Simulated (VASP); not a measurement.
# KMgH3 (P4/mmm) in VASP: notebook, part 2 of 2

VASP 6.6.1. The steps go on from the part before.

### Step 3. Single point, r2SCAN (strain -0.040 along x and y, +0.080 along z)

Contents of POSCAR:

```
KMgH3
1.0
    3.8640000000      0.0000000000      0.0000000000
    0.0000000000      3.8640000000      0.0000000000
    0.0000000000      0.0000000000      4.3470000000
K Mg H
1 1 3
Direct
    0.0000000000      0.0000000000      0.0000000000
    0.5000000000      0.5000000000      0.5000000000
    0.0000000000      0.5000000000      0.5000000000
    0.5000000000      0.0000000000      0.5000000000
    0.5000000000      0.5000000000      0.0000000000
```

Contents of INCAR.step1:

```
ALGO     = Normal         # electronic algorithm
EDIFF    = 1E-4           # SCF threshold, eV
ENCUT    = 520            # plane-wave cutoff, eV
GGA      = PE             # functional
ISMEAR   = 0              # smearing method
LASPH    = T              # aspherical terms in the spheres
LCHARG   = F              # write CHGCAR
LREAL    = F              # projectors in reciprocal space
LWAVE    = T              # write WAVECAR
NBANDS   = 15             # bands
NELM     = 100            # most SCF steps
PREC     = Accurate       # precision mode
SIGMA    = 0.05           # smearing width, eV
```

Contents of INCAR.step2:

```
ALGO     = Normal         # electronic algorithm
EDIFF    = 1E-6           # SCF threshold, eV
ENCUT    = 520            # plane-wave cutoff, eV
ISIF     = 2              # what is computed and relaxed
ISMEAR   = 0              # smearing method
ISTART   = 1            
LASPH    = T              # aspherical terms in the spheres
LCHARG   = F              # write CHGCAR
LMIXTAU  = T            
LREAL    = F              # projectors in reciprocal space
LWAVE    = F              # write WAVECAR
METAGGA  = R2SCAN         # meta-GGA
NBANDS   = 15             # bands
NELM     = 100            # most SCF steps
PREC     = Accurate       # precision mode
SIGMA    = 0.05           # smearing width, eV
```

Contents of KPOINTS:

```
k-points
0
Gamma
  6 6 6
```

Potentials or basis: VASP PAW PBE potentials, release 64 (K_sv, Mg, H).

Run with:

```console
$ cat potpaw_PBE.64/K_sv/POTCAR potpaw_PBE.64/Mg/POTCAR potpaw_PBE.64/H/POTCAR > POTCAR
$ cp INCAR.step1 INCAR
$ mpirun -np 1 vasp_std > vasp.out
$ cp INCAR.step2 INCAR
$ mpirun -np 1 vasp_std > vasp.out
```

OUTCAR:

```text
EDIFF = 1E-6
   ENCUT = 520
   ISIF = 2
   ISMEAR = 0
   ISTART = 1
   LASPH = T
   LREAL = F
   METAGGA = R2SCAN
   NELM = 100
   PREC = Accurate

 ion  position               nearest neighbor table
   1  0.000  0.000  0.000-   2 3.49   2 3.49   2 3.49   2 3.49   2 3.49   2 3.49   2 3.49   2 3.49

   2  0.500  0.500  0.500-   3 1.93   4 1.93   4 1.93   3 1.93   5 2.17   5 2.17   1 3.49   1 3.49
                             1 3.49   1 3.49   1 3.49   1 3.49   1 3.49   1 3.49
   3  0.000  0.500  0.500-   2 1.93   2 1.93
   4  0.500  0.000  0.500-   2 1.93   2 1.93
   5  0.500  0.500  0.000-   2 2.17   2 2.17

  LATTYP: Found a simple tetragonal cell.
 ALAT       =     3.8640000000
 C/A-ratio  =     1.1250000000

  Lattice vectors:

 A1 = (   3.8640000000,   0.0000000000,   0.0000000000)
 A2 = (   0.0000000000,   3.8640000000,   0.0000000000)
 A3 = (   0.0000000000,   0.0000000000,   4.3470000000)

Analysis of symmetry for initial positions (statically):
=====================================================================
 Subroutine PRICEL returns:
 Original cell was already a primitive cell.

[... 189 lines left out ...]
      5      -6.0397      2.00000
      6      -1.2372      2.00000
      7      -0.7408      2.00000
      8       4.8585      0.00000
      9       6.5855      0.00000
     10       6.5855      0.00000
     11       7.6796      0.00000
     12       9.0351      0.00000
     13       9.1750      0.00000
     14       9.1750      0.00000
[... 401 lines left out ...]
      2     -13.5913      2.00000
      3     -13.4555      2.00000
      4     -13.2781      2.00000
      5      -3.7634      2.00000
      6      -2.8889      2.00000
      7      -1.7110      2.00000
      8       4.2128      0.00000
      9       6.0696      0.00000
     10       6.8821      0.00000
     11       7.9329      0.00000
     12       8.2868      0.00000
     13       9.3305      0.00000
     14       9.5531      0.00000
     15      10.7442      0.00000

 [... further k-points ...]
[... 5 lines left out ...]
  --------------------------------------------------------------------------------------
  -------------------------------------------------------------------------------------
  Total        0.6018639      0.6018639     -1.6462572      0.0000000      0.0000000      0.0000000
  in kB       14.8574753     14.8574753    -40.6391290      0.0000000      0.0000000      0.0000000
  external PRESSURE =      -3.6413928 kB  Pullay stress =       0.0000000 kB

 VOLUME and BASIS-vectors are now :
 -----------------------------------------------------------------------------
  energy-cutoff  :      520.00
  volume of cell :       64.90
      direct lattice vectors                 reciprocal lattice vectors
     3.864000000  0.000000000  0.000000000     0.258799172  0.000000000  0.000000000
     0.000000000  3.864000000  0.000000000     0.000000000  0.258799172  0.000000000
     0.000000000  0.000000000  4.347000000     0.000000000  0.000000000  0.230043708

 POSITION                                       TOTAL-FORCE (eV/Angst)
 -----------------------------------------------------------------------------------
      0.00000      0.00000      0.00000         0.000000      0.000000      0.000000
      1.93200      1.93200      2.17350         0.000000      0.000000      0.000000
      0.00000      1.93200      2.17350         0.000000      0.000000      0.000000
      1.93200      0.00000      2.17350         0.000000      0.000000      0.000000
      1.93200      1.93200      0.00000         0.000000      0.000000      0.000000
 -----------------------------------------------------------------------------------
    total drift:                                0.000000     -0.000000     -0.000000

  FREE ENERGIE OF THE ION-ELECTRON SYSTEM (eV)
  ---------------------------------------------------
  free  energy   TOTEN  =       -22.2342057084 eV

  energy  without entropy=      -22.2342057084  energy(sigma->0) =      -22.23420571
```

OUTCAR.step1:

```text
EDIFF = 1E-4
   ENCUT = 520
   GGA = PE
   ISMEAR = 0
[... 668 lines left out ...]
      1.93200      1.93200      2.17350         0.000000      0.000000      0.000000
      0.00000      1.93200      2.17350         0.000000      0.000000      0.000000
      1.93200      0.00000      2.17350         0.000000      0.000000      0.000000
      1.93200      1.93200      0.00000         0.000000      0.000000      0.000000
 -----------------------------------------------------------------------------------
    total drift:                                0.000000      0.000000     -0.000000

  FREE ENERGIE OF THE ION-ELECTRON SYSTEM (eV)
  ---------------------------------------------------
  free  energy   TOTEN  =       -13.9160744654 eV

  energy  without entropy=      -13.9160744654  energy(sigma->0) =      -13.91607447
```

OSZICAR.step1:

```text
N       E                     dE             d eps       ncg     rms          rms(c)
DAV:   1     0.557630048554E+02    0.55763E+02   -0.58760E+03  1200   0.818E+02
DAV:   2    -0.119458183368E+02   -0.67709E+02   -0.62690E+02  1529   0.204E+02
DAV:   3    -0.149643864013E+02   -0.30186E+01   -0.30073E+01  1798   0.340E+01
DAV:   4    -0.150408569594E+02   -0.76471E-01   -0.76465E-01  1554   0.475E+00
DAV:   5    -0.150419655548E+02   -0.11086E-02   -0.11086E-02  1795   0.533E-01    0.630E+00
DAV:   6    -0.141823535227E+02    0.85961E+00   -0.40927E-01  1509   0.358E+00    0.394E+00
DAV:   7    -0.139049482267E+02    0.27741E+00   -0.64013E-01  1564   0.401E+00    0.133E+00
DAV:   8    -0.139147582516E+02   -0.98100E-02   -0.47128E-02  1496   0.147E+00    0.223E-01
DAV:   9    -0.139161178310E+02   -0.13596E-02   -0.30518E-03  1636   0.321E-01    0.141E-01
DAV:  10    -0.139160744654E+02    0.43366E-04   -0.22563E-04  1563   0.812E-02
   1 F= -.13916074E+02 E0= -.13916074E+02  d E =-.843302E-17
```

Wall time 87 s (1 thread of Intel Xeon Platinum 8488C (Sapphire Rapids), shared host); peak memory 0.2 GiB.

Results:

- Free energy: -22.2342 eV
- Pressure: -0.4 GPa
- Band gap on the k mesh: 3.10 eV (least direct gap 5.00 eV)

Caveat: the cell differs from its parent crystal (strain -0.040 along x and y, +0.080 along z); the stress differs along the axes, from -4 to 1 GPa; the PAW data sets were made with another functional, which shifts forces and pressure a little. A k mesh can miss the band edges.
